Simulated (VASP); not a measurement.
# KCaCl3 (P4mm) in VASP: notebook, part 2 of 2

VASP 6.6.1.

**3. Single point, PBEsol (atom 3 (Cl) moved +0.125 Å along Cartesian [1 0 0])**

Contents of INCAR:

```
PREC = Accurate
ENCUT = 520
EDIFF = 1E-7
ISMEAR = 0
SIGMA = 0.05
LREAL = F
LASPH = T
NELM = 80
ALGO = Normal
ISIF = 2
LWAVE = F
LCHARG = F
GGA = PS
NBANDS = 28
```

Contents of KPOINTS:

```
Automatic mesh
0
Gamma
  4 4 4
```

Contents of POSCAR:

```
KCaCl3
1.0
    5.3057653136      0.0000000000      0.0000000000
    0.0000000000      5.3057653136      0.0000000000
    0.0000000000      0.0000000000      5.3057653136
K Ca Cl
1 1 3
Direct
    0.0000000000      0.0000000000      0.0000000000
    0.5000000000      0.5000000000      0.5000000000
    0.0235592780      0.5000000000      0.5000000000
    0.5000000000      0.0000000000      0.5000000000
    0.5000000000      0.5000000000      0.0000000000
```

Potentials or basis: VASP PAW PBE potentials, release 64 (K_sv, Ca_sv, Cl).

Run with:

```
$ cat potpaw_PBE.64/K_sv/POTCAR potpaw_PBE.64/Ca_sv/POTCAR potpaw_PBE.64/Cl/POTCAR > POTCAR
$ mpirun -np 1 vasp_std > vasp.out
```

OUTCAR:

```text
PREC = Accurate
   ENCUT = 520
   EDIFF = 1E-7
   ISMEAR = 0
   LREAL = F
   LASPH = T
   NELM = 80
   ISIF = 2
   GGA = PS

 ion  position               nearest neighbor table
   1  0.000  0.000  0.000-
   2  0.500  0.500  0.500-   3 2.53   4 2.65   5 2.65   5 2.65   4 2.65   3 2.78
   3  0.024  0.500  0.500-   2 2.53   2 2.78
   4  0.500  0.000  0.500-   2 2.65   2 2.65
   5  0.500  0.500  0.000-   2 2.65   2 2.65

  LATTYP: Found a simple cubic cell.
 ALAT       =     5.3057653136

  Lattice vectors:

 A1 = (   5.3057653136,   0.0000000000,   0.0000000000)
 A2 = (   0.0000000000,   5.3057653136,   0.0000000000)
 A3 = (   0.0000000000,   0.0000000000,   5.3057653136)

Analysis of symmetry for initial positions (statically):
=====================================================================
 Subroutine PRICEL returns:
 Original cell was already a primitive cell.

 Routine SETGRP: Setting up the symmetry group for a
[... 164 lines left out ...]
  free energy    TOTEN  =       -20.17510559 eV

  energy without entropy =      -20.17510559  energy(sigma->0) =      -20.17510559

 E-fermi :  -0.6856     XC(G=0):  -7.9185

 val. band max:       -0.9265701549   @ k =   0.5000   0.5000   0.5000
 cond. band min:       3.8094557598   @ k =   0.0000   0.0000   0.0000
 fundamental gap:      4.7360259147
 Fermi energy:        -0.6855650033

 k-point     1 :       0.0000    0.0000    0.0000
  band No.  band energies     occupation
      1     -38.6048      2.00000
      2     -29.0592      2.00000
      3     -19.7990      2.00000
      4     -19.7770      2.00000
      5     -19.7770      2.00000
      6     -13.8788      2.00000
[... 547 lines left out ...]
     27       6.8095      0.00000
     28       8.9180      0.00000

------------------------ aborting loop because EDIFF is reached ----------------------------------------

  FORCE on cell =-STRESS in cart. coord.  units (eV):
  Direction    XX          YY          ZZ          XY          YZ          ZX
  --------------------------------------------------------------------------------------
  -------------------------------------------------------------------------------------
  Total        0.5905086      0.0954306      0.0954306      0.0000000      0.0000000      0.0000000
  in kB        6.3342131      1.0236565      1.0236565      0.0000000      0.0000000      0.0000000
  external PRESSURE =       2.7938421 kB  Pullay stress =       0.0000000 kB

 VOLUME and BASIS-vectors are now :
 -----------------------------------------------------------------------------
  energy-cutoff  :      520.00
  volume of cell :      149.36
      direct lattice vectors                 reciprocal lattice vectors
     5.305765314  0.000000000  0.000000000     0.188474224  0.000000000  0.000000000
     0.000000000  5.305765314  0.000000000     0.000000000  0.188474224  0.000000000
     0.000000000  0.000000000  5.305765314     0.000000000  0.000000000  0.188474224

 POSITION                                       TOTAL-FORCE (eV/Angst)
 -----------------------------------------------------------------------------------
      0.00000      0.00000      0.00000         0.019620      0.000000      0.000000
      2.65288      2.65288      2.65288         0.684009      0.000000      0.000000
      0.12500      2.65288      2.65288        -0.887694      0.000000     -0.000000
      2.65288      0.00000      2.65288         0.092033      0.000000      0.000000
      2.65288      2.65288      0.00000         0.092033     -0.000000      0.000000
 -----------------------------------------------------------------------------------
    total drift:                                0.000039      0.000000      0.000001

  FREE ENERGIE OF THE ION-ELECTRON SYSTEM (eV)
  ---------------------------------------------------
  free  energy   TOTEN  =       -20.1751055897 eV

  energy  without entropy=      -20.1751055897  energy(sigma->0) =      -20.17510559
```

stdout:

```text
POSCAR found type information on POSCAR K CaCl
 POSCAR found :  3 types and       5 ions
 scaLAPACK will be used
 -----------------------------------------------------------------------------
|                                                                             |
|                                                                             |
|     You enforced a specific xc type in the INCAR file but a different       |
|     I HOPE YOU KNOW WHAT YOU ARE DOING!                                     |
|                                                                             |
 -----------------------------------------------------------------------------

 LDA part: xc-table for (Slater+PW92), standard interpolation
 POSCAR, INCAR and KPOINTS ok, starting setup
 FFT: planning ... GRIDC
 FFT: planning ... GRID_SOFT
 FFT: planning ... GRID
 WAVECAR not read
 entering main loop
```

Wall time 74 s (1 thread of Intel Xeon Platinum 8259CL at 2.50GHz (Skylake/Cascade Lake), shared host); peak memory 0.27 GiB.

Results:

```yaml
Free_energy: -20.1751 eV
Pressure: 0.3 GPa
Largest_force: 0.888 eV/Å
Band_gap_on_the_k_mesh: 4.74 eV (least direct gap 5.02 eV)
```

Forces on the atoms (eV/Å):
```
K    0.020  0.000  0.000
Ca   0.684  0.000  0.000
Cl  -0.888  0.000  0.000
Cl   0.092  0.000  0.000
Cl   0.092  0.000  0.000
```

Caveat: the cell differs from its parent crystal (atom 3 (Cl) moved +0.125 Å along Cartesian [1 0 0]); the PAW data sets were made with another functional, which shifts forces and pressure a little. A k mesh can miss the band edges.
